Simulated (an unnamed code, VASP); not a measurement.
# SnO2 (Cassiterite) in two plane-wave programs, part 2 of 2

One calculation is typed for both programs; each brings its own data sets. How far apart do they land? The cell is taken from a series of runs on this material, whose earlier steps may have relaxed, scaled, displaced or heated it; both programs get it as it stands.

VASP 6.6.1 and the unnamed code.

So far: The starting structure; the unnamed code: single point, HSE06; VASP: single point, HSE06.

## (3) VASP: single point, HSE06 (continued)

Level of this step: HSE06; plane waves and PAW (Sn_d, O) (VASP).

Numbers of over 12 decimals in the logs are rounded to 6 here.

OUTCAR, selected parts (step 3):

```text
ion  position               nearest neighbor table
   1  0.000  0.000  0.000-   3 2.05   5 2.05   4 2.06   6 2.06   4 2.06   6 2.06   2 3.71   2 3.71
                             2 3.71   2 3.71   2 3.71   2 3.71   2 3.71   2 3.71
   2  0.500  0.500  0.500-   4 2.05   6 2.05   5 2.06   3 2.06   3 2.06   5 2.06   1 3.71   1 3.71
                             1 3.71   1 3.71   1 3.71   1 3.71   1 3.71   1 3.71
   3  0.305  0.305  0.000-   1 2.05   2 2.06   2 2.06
   4  0.195  0.805  0.500-   2 2.05   1 2.06   1 2.06
   5  0.695  0.695  0.000-   1 2.05   2 2.06   2 2.06
   6  0.805  0.195  0.500-   2 2.05   1 2.06   1 2.06

  LATTYP: Found a simple tetragonal cell.
 ALAT       =     4.7380000000
 C/A-ratio  =     0.6725411566

 Subroutine GETGRP returns: Found 16 space group operations
 (whereof  8 operations were pure point group operations)

The static configuration has the point symmetry D_2h.
 The point group associated with its full space group is D_4h.

 Found     18 irreducible k-points:

   k-points           NKPTS =     18   k-points in BZ     NKDIM =     64   number of bands    NBANDS=     32

   dimension x,y,z NGX =    36 NGY =   36 NGZ =   24
   dimension x,y,z NGXF=    72 NGYF=   72 NGZF=   48

   ENCUT  =  520.0 eV  38.22 Ry    6.18 a.u.   8.81  8.81  5.92*2*pi/ulx,y,z

   NELECT =      52.0000    total number of electrons

 k-points in reciprocal lattice and weights: Automatic mesh
   0.00000000  0.00000000  0.00000000       0.016
   0.25000000  0.00000000  0.00000000       0.062
   0.50000000  0.00000000  0.00000000       0.031
   0.25000000  0.25000000  0.00000000       0.062
   0.50000000  0.25000000  0.00000000       0.062
   0.50000000  0.50000000  0.00000000       0.016
   0.00000000  0.00000000  0.25000000       0.031
   0.25000000  0.00000000  0.25000000       0.125
   0.50000000  0.00000000  0.25000000       0.062
[...]
0.50000000  0.25000000  0.50000000       0.062
   0.50000000  0.50000000  0.50000000       0.016

  exchange ACFDT corr.  =         0.00000000  see jH, gK, PRB 81, 115126

 average (electrostatic) potential at core
       1 -93.3586       2 -93.3586       3 -61.6310       4 -61.6310       5 -61.6310
       6 -61.6310

 E-fermi :   4.8628

 k-point     1 :       0.0000    0.0000    0.0000
  band No.  band energies     occupation
    ...
     22       3.7573      2.00000
     23       3.7573      2.00000
     24       4.0787      2.00000
     25       4.0787      2.00000
     26       4.8036      2.00000
     27       7.7975      0.00000
     28      13.0116      0.00000
     29      13.0116      0.00000
     30      13.0446      0.00000
     31      17.1292      0.00000
    ...

 k-point     2 :       0.2500    0.0000    0.0000
  band No.  band energies     occupation
    ...
     22       3.2953      2.00000
     23       3.7772      2.00000
     24       3.8103      2.00000
     25       4.1190      2.00000
     26       4.5166      2.00000
     27       9.0757      0.00000
     28      12.5067      0.00000
     29      13.2987      0.00000
     30      13.5409      0.00000
     31      17.7864      0.00000
    ...

 k-point     3 :       0.5000    0.0000    0.0000
  band No.  band energies     occupation
    ...
     22       2.8192      2.00000
     23       3.8152      2.00000
     24       3.8152      2.00000
     25       4.2119      2.00000
     26       4.2119      2.00000
     27      11.1414      0.00000
     28      11.1414      0.00000
     29      13.8388      0.00000
     30      13.8388      0.00000
     31      18.1027      0.00000
    ...

  Total        0.9837880      0.9837880      0.9925974      0.0000000      0.0000000      0.0000000
  in kB       22.0347477     22.0347477     22.2320579      0.0000000      0.0000000      0.0000000
  external PRESSURE =      22.1005177 kB  Pullay stress =       0.0000000 kB

  energy-cutoff  :      520.00
  volume of cell :       71.53
      direct lattice vectors                 reciprocal lattice vectors
     4.738000000  0.000000000  0.000000000     0.211059519  0.000000000  0.000000000
     0.000000000  4.738000000  0.000000000     0.000000000  0.211059519  0.000000000
     0.000000000  0.000000000  3.186500000     0.000000000  0.000000000  0.313823945

 POSITION                                       TOTAL-FORCE (eV/Angst)
 -----------------------------------------------------------------------------------
      0.00000      0.00000      0.00000        -0.000000     -0.000000      0.000000
      2.36900      2.36900      1.59325        -0.000000     -0.000000      0.000000
      1.44698      1.44698      0.00000         0.049084      0.049084      0.000000
      0.92202      3.81598      1.59325        -0.049084      0.049084      0.000000
      3.29102      3.29102      0.00000        -0.049084     -0.049084     -0.000000
      3.81598      0.92202      1.59325         0.049084     -0.049084     -0.000000
 -----------------------------------------------------------------------------------
    total drift:                               -0.000013      0.000009      0.000004

  FREE ENERGIE OF THE ION-ELECTRON SYSTEM (eV)
  ---------------------------------------------------
  free  energy   TOTEN  =       -47.3592256456 eV

  energy  without entropy=      -47.3592256456  energy(sigma->0) =      -47.35922565

 total charge
# of ion       s       p       d       tot
------------------------------------------
    1        0.852   1.106  10.403  12.361
    2        0.852   1.106  10.403  12.361
    3        1.561   3.552   0.000   5.114
    4        1.561   3.552   0.000   5.114
    5        1.561   3.552   0.000   5.114
    6        1.561   3.552   0.000   5.114
--------------------------------------------------
tot          7.949  16.422  20.806  45.176

[... 3 further parts left out ...]
```

The run ends at a pressure of 2.21 GPa, with forces up to 0.069 eV/Å.

## (4) Side by side

Known differences besides the potentials themselves: exact exchange at q = 0 is treated differently, which shows on coarse meshes; VASP keeps PBE cores, the unnamed code makes them for the functional; fixed occupations in the unnamed code, narrow Gaussian smearing in VASP; the cutoff is 420 eV in the unnamed code and 520 eV in VASP; VASP takes a coarser grid for exact exchange (PRECFOCK = Fast). Total energies have different zeros and are not compared.

The two programs side by side:

```tsv
quantity	unnamed code	VASP	difference
gap on the k mesh (eV)	3.003	2.994	+0.009
```

A gap on the mesh is an upper bound, since the band edges may lie between its points.

## (5) Outcome

```
difference in gap on the k mesh (single point, HSE06) : 0.0091 eV
```

**Reading.** The difference in gap on the k mesh is 0.0091 eV (single point, HSE06), within the 0.08 eV picked in this series as the mark of a large difference. Such differences can come from data sets, numerical settings and the points named under the comparisons, not from the functional's error against experiment.

What the underlying runs cost (HSE06, SnO2, 6 atoms, k-mesh 4×4×4), on shared hosts:

| program | run | cutoff | hardware | wall time |
| --- | --- | --- | --- | --- |
| VASP | SCF | 520 eV | 8 MPI ranks of AMD EPYC 9R45 (Zen 5) | not given |
| unnamed code | SCF and bands | 420 eV | 1 × NVIDIA H100 80GB HBM3 (shared by up to 6 runs) with 3 threads of AMD EPYC 7R13 (Zen 3) | 37 s |

[Lines on the potential files, build, host, timing and source positions are cut from VASP's logs without a mark.]

[Logs are printed without paths, hosts, clocks, repeated set-up lines and the standing remarks that a program may print on its own settings, such as how far it seeks lower states.]

[Hosts, paths, dates, database ids (printed as entryN), source tags and the programs' standing remarks are cut or masked in the printed files.]

[VASP runs that did not converge can be left out without a line of their own.]
